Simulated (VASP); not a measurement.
Write the native input for VASP 6.6.1 that does the following.

- Task: single point
- Functional: PBEsol
- Potentials or basis: VASP PAW PBE potentials, release 64 (Tc_pv, Na_pv, F)
- Cutoff: 520 eV
- k mesh: 6 × 6 × 6
- Occupations: gaussian, width 0.1 eV
- Spin: no spin polarisation
- Further INCAR settings: ALGO = Normal; EDIFF = 1e-06

The structure of Na2TcF6 lies in POSCAR:

```
Na2TcF6
5.5439
    1.000003354047      0.000000000000      0.000000000000
   -0.500001677014      0.866028308465      0.000000000000
    0.000000000000      0.000000000000      0.760095090099
Tc Na F
1 2 6
Direct
    0.0000000000      0.0000000000      0.0000000000
    0.6666666667      0.3333333333      0.3246961300
    0.3333333333      0.6666666667      0.6753038700
    0.1714329000      0.8285671000      0.2431630000
    0.1714329000      0.3428658000      0.2431630000
    0.6571342000      0.8285671000      0.2431630000
    0.8285671000      0.1714329000      0.7568370000
    0.8285671000      0.6571342000      0.7568370000
    0.3428658000      0.1714329000      0.7568370000
```

The cell comes from a database or a generator and needn't be the stable form of this composition.

These files were run (other wordings do the same):

INCAR

```
PREC = Accurate
ENCUT = 520
EDIFF = 1E-6
ISMEAR = 0
SIGMA = 0.1
LREAL = F
LASPH = T
NELM = 100
ALGO = Normal
ISIF = 2
LWAVE = F
LCHARG = F
GGA = PS
```

KPOINTS

```
regular mesh
0
Gamma
  6 6 6
```

Potentials or basis: VASP PAW PBE potentials, release 64 (Tc_pv, Na_pv, F).

Command:

```console
$ cat potpaw_PBE.64/Tc_pv/POTCAR potpaw_PBE.64/Na_pv/POTCAR potpaw_PBE.64/F/POTCAR > POTCAR
$ mpirun -np 1 vasp_std > vasp.out
```

Results of the run:

The pressure is -0.8 GPa, the largest force is 0.220 eV/Å and the band gap on the k mesh is none (metal or under the smearing width).

Caveat: the PAW data sets were made with another functional, which shifts forces and pressure a little; an odd number of electrons without spin polarisation forces a metal; a magnetic or distorted state may lie lower.

It took 4.8 min on 1 thread of AMD EPYC 7571, on a shared host, peak memory 0.26 GiB.
